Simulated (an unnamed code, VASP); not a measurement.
**Sn: VASP beside the unnamed code**

Wanted: the spread between two codes on one cell, functional and k mesh. The cell is taken from a series of runs on this material, whose earlier steps may have relaxed, scaled, displaced or heated it; both programs get it as it stands.

Calculated with the unnamed code; plane waves, with VASP 6.6.1 beside it; LDA.

### 1. Set-up

The structure is trigonal, space group R-3m (No. 166). Conventional cell: a = 4.714 Å, b = 4.714 Å, c = 11.017 Å, α = 90.00°, β = 90.00°, γ = 120.00°. Nearest to Sn lie 4 Sn at 2.81 to 2.85 Å.

As a file:

```cif
data_structure
_symmetry_space_group_name_H-M 'R-3m:H'
_symmetry_Int_Tables_number 166
_cell_length_a 4.7138
_cell_length_b 4.7138
_cell_length_c 11.0175
_cell_angle_alpha 90.000
_cell_angle_beta 90.000
_cell_angle_gamma 120.000
_cell_volume 212.01
loop_
_atom_site_label
_atom_site_type_symbol
_atom_site_symmetry_multiplicity
_atom_site_Wyckoff_symbol
_atom_site_fract_x
_atom_site_fract_y
_atom_site_fract_z
_atom_site_occupancy
Sn1 Sn 6 c 0.33333 0.66667 0.03896 1
```

### 2. The unnamed code: zone-centre phonons, LDA

The unnamed code runs on its PAW soft_1 files.

Second derivatives magnify differences that forces hide, and they need a tight electronic threshold.

File input.yaml:

```yaml
crystal:
  lattice:
    - [-0.1017831627, 3.2313607908, 3.2313607908]
    - [3.2313607908, -0.1017831627, 3.2313607908]
    - [3.2313607908, 3.2313607908, -0.1017831627]
  atoms:
    - { symbol: Sn, position: [0.4972904564, 0.4972904564, 0.4972904564] }
    - { symbol: Sn, position: [0.7527095436, 0.7527095436, 0.7527095436] }
kpoints:
  mp_grid: { grid: [12, 12, 12], shift: [0.5, 0.5, 0.5] }
hamiltonian:
  xc: lda
  pseudopotentials: { kind: paw, paw: { folder: soft_1 }, xc_functional: pbe }
scf:
  occupations: { method: gaussian, width: 0.015 }
output:
  eigenvalues: true
phonons:
  method: dfpt
```

Launch:

```console
$ dft run input.yaml --threads 4 --pin off --max-ram 10240MiB --backend cpu --events-out ev --progress --plain --runs-dir out
```

Numbers of over 12 decimals in the logs are rounded to 6 here.

Output:

```text
Engine: dft, aarch64-unknown-linux-gnu
Pseudopotentials: kind: paw
Pseudopotential: Sn, paw, valence charge 14, recommended cutoff 420 eV (normal), soft_1/Sn.paw
Functional definition: SPW92
  exchange = slater_x
  correlation = pw_c
Crystal: 2 atoms, lattice volume = 70.669 Å³
Basis set: ecut = 420 eV, 1375 PW (Γ), exchange–correlation on 64×64×64 points (8 copies of the dense FFT grid, shifted against one another)
Bands: 18, of which v1, the nominal top of the filled ones, is band 14 counted from 1 (13 counted from 0)
Symmetry: 12 space group operations
k-points: 468 of 1728 (irreducible under 2 space group operations, time reversal used)
Non-local potential: Sn, projectors of the file, l = 0: 2, l = 1: 2, l = 2: 2, l = 3: 1
PAW form: soft (Blöchl's): semilocal exchange-correlation on the pseudo side does not see the compensation charge
PAW frozen core: Sn, regenerated for the run's functional, and the local potential with it (the file was generated under x = pbe(κ = 0.804, μ = 0.219515), c = pbe(β = 0.066725))
PAW one-centre angular grid: Sn, 590 points (default); XC on 64 Gauss nodes
Initial density: superposition of atomic densities (chi_scale 0.1, normalization cell)
Initial wavefunctions: pseudopotential atomic-orbital guess
Functional: x = slater, c = lda
SCF iter   1: F=—  HF=-11759.239558 eV  |F-HF|=—  |Δ(HF+E_count)|=         —  Δρ=2.13e-2  dr2=3.67e-1  ethr=3.10e-3  ⟨swp⟩=6.1  Hψ=45631  notcnv=0
preconditioner: auto → none  [insulator: Δε(μ)=0.081 eV  Ē_g=19.802 eV  σ=0.015 eV  W_gap=1.00  n_scr=14 (ndim 8)  ℏωp=23.4 eV  f_vac=0.010  D(μ)=0.00/eV (n_scr^D=0)  ε∞_Penn≈2.4]
SCF iter   2: F=—  HF=-11759.130580 eV  |F-HF|=—  |Δ(HF+E_count)|=   1.09e-1  Δρ=8.91e-3  dr2=5.93e-2  ethr=1.31e-3  ⟨swp⟩=2.0  Hψ=14085  notcnv=0
SCF iter   3: F=—  HF=-11759.116749 eV  |F-HF|=—  |Δ(HF+E_count)|=   1.38e-2  Δρ=1.06e-3  dr2=5.83e-4  ethr=2.12e-4  ⟨swp⟩=2.0  Hψ=12171  notcnv=0
SCF iter   4: F=—  HF=-11759.116811 eV  |F-HF|=—  |Δ(HF+E_count)|=   6.24e-5  Δρ=4.62e-4  dr2=5.93e-5  ethr=2.08e-6  ⟨swp⟩=2.0  Hψ=16835  notcnv=0
SCF iter   5: F=—  HF=-11759.116806 eV  |F-HF|=—  |Δ(HF+E_count)|=   5.27e-6  Δρ=9.34e-5  dr2=2.71e-6  ethr=2.12e-7  ⟨swp⟩=2.0  Hψ=13598  notcnv=0
SCF iter   6: F=—  HF=-11759.116807 eV  |F-HF|=—  |Δ(HF+E_count)|=   9.17e-7  Δρ=1.43e-5  dr2=1.29e-7  ethr=9.69e-9  ⟨swp⟩=2.3  Hψ=15087  notcnv=0
SCF iter   7: F=—  HF=-11759.116807 eV  |F-HF|=—  |Δ(HF+E_count)|=   2.96e-8  Δρ=5.42e-6  dr2=1.38e-8  ethr=4.61e-10  ⟨swp⟩=2.0  Hψ=14996  notcnv=0
SCF iter   8: F=—  HF=-11759.116807 eV  |F-HF|=—  |Δ(HF+E_count)|=   6.02e-9  Δρ=1.05e-6  dr2=5.10e-10  ethr=4.92e-11  ⟨swp⟩=2.0  Hψ=14795  notcnv=0
SCF iter   9: F=-11759.116807 eV  HF=-11759.116807 eV  |F-HF|=1.82e-12  |Δ(HF+E_count)|=  1.82e-10  Δρ=1.33e-7  dr2=8.18e-12  ethr=1.00e-12  ⟨swp⟩=5.1  Hψ=42039  notcnv=0
SCF 1 converged in 9 iterations: F = -11759.116807 eV  dr2 = 8.18e-12
  greatest PAW one-centre occupation: 0.992 electrons in one spin orbital (limit 2), on the Sn atom at site 1 (counted from 0), in its partial waves of l = 2
DFPT response loops at Γ: preconditioner auto → Kerker (q_TF=auto, 2.338 Å⁻¹) (partly filled bands, converged f_vac=0.093); β = 1.00, the filter's whole step (`scf.mixing.beta` (0.50) is not read by the response loops under this deck's `scf.mixing.preconditioner`; to damp them name `kerker` or `kerker_dos`, under which they read `scf.mixing.beta`, and type it under 1.00, their step now; both keys bind the ground state too); Broyden in place of MSR1
SCF converged after 9 iterations
Free energy (F): -11759.116807 eV
Harris-Foulkes:  -11759.116807 eV  (|F-HF|=1.82e-12)
Internal energy: -11759.116807 eV  (E = F + TS)
E sigma→0 (E₀):  -11759.116807 eV
Fermi energy:    7.113645 eV
--- Per-component energies (eV) ---
  E_band       = -264.647104
  E_kinetic    = 338.154481
  E_local      = -2670.130156  (includes V_loc(G=0)·N_el)
  E_nonlocal   = 298.805724
  E_hartree    = 1290.993116
  E_xc         = -249.537531
  E_vxc        = -161.689849  (∫ρ·V_xc dr)
  E_paw        = -8451.147946  (= ΣΔE_a)
  E_vpaw       = -651.773986  (= ΣTr[D̂ρ^β])
  E_aug_tail   = 0.000554  (compensation charges beyond the density's cutoff)
  E_ewald      = -2317.104832
  E_core_change = 0.849782  (= ΣΔE_core)
  E_smearing   = -0.000000  (= −TS)
  E_closure    = -0.000000  (closes the sum)
  Σ components = -11759.116807   (vs F -11759.116807, Δ=0.00e0)
--- Band table (eV; the first three rows and the last of 468) ---
  k-point 0: bands = [... 10 lower, -3.2970, 5.8322, 7.0655, 7.0655, 7.4717, 9.2387, 9.2387, 9.5634]
  k-point 1: bands = [... 10 lower, -3.2106, 5.0517, 6.9337, 7.0158, 7.5998, 9.3260, 9.4420, 10.0010]
  k-point 2: bands = [... 10 lower, -3.0018, 3.9039, 6.6511, 6.7810, 7.6212, 9.6620, 9.8278, 10.7776]
  k-point 467: bands = [... 10 lower, -1.8057, 0.8862, 5.9818, 6.0062, 7.3135, 10.3709, 10.4362, 12.8603]
--- Phonons (Γ-DFPT): 1 representative perturbation + reference, on 468 of 1728 k-points (Σ response iterations 3) ---
  k mesh reduced under 2 symmetry operations, with k and −k counted as one. Each operation leaves every solved perturbation unchanged. A smaller set is not used because it would not reduce the number of displacements times k-points to solve
  ASR residual: 1.059e-5 → 0.000e0 eV/Å²; symmetrization residual: 3.776e-12 eV/Å²
  ASR residual per site (eV/Å²): 1.06e-5 1.06e-5
  Γ frequencies (cm⁻¹): 0.00 0.00 0.00 179.42 179.42 186.75
  non-analytic LO–TO correction: not included (Born effective charges unavailable; polar crystals: no LO–TO splitting at Γ)
```

The job ended after 23 s (4 threads of Arm Neoverse V2, shared host; peak memory 1.7 GiB).

In the SCF lines HF is the Harris–Foulkes energy and dr2 the Hartree energy of the density residual, in eV; the loop may stop once dr2 is under the threshold and the program's other checks hold. Hψ counts applications of the Hamiltonian.

[end of part 1 of 3]

[Lines on the potential files, build, host, timing and source positions are cut from VASP's logs without a mark.]

[Logs are printed without paths, hosts, clocks, repeated set-up lines and the standing remarks that a program may print on its own settings, such as how far it seeks lower states.]

[Hosts, paths, dates, database ids (printed as entryN), source tags and the programs' standing remarks are cut or masked in the printed files.]

[VASP runs that did not converge can be left out without a line of their own.]
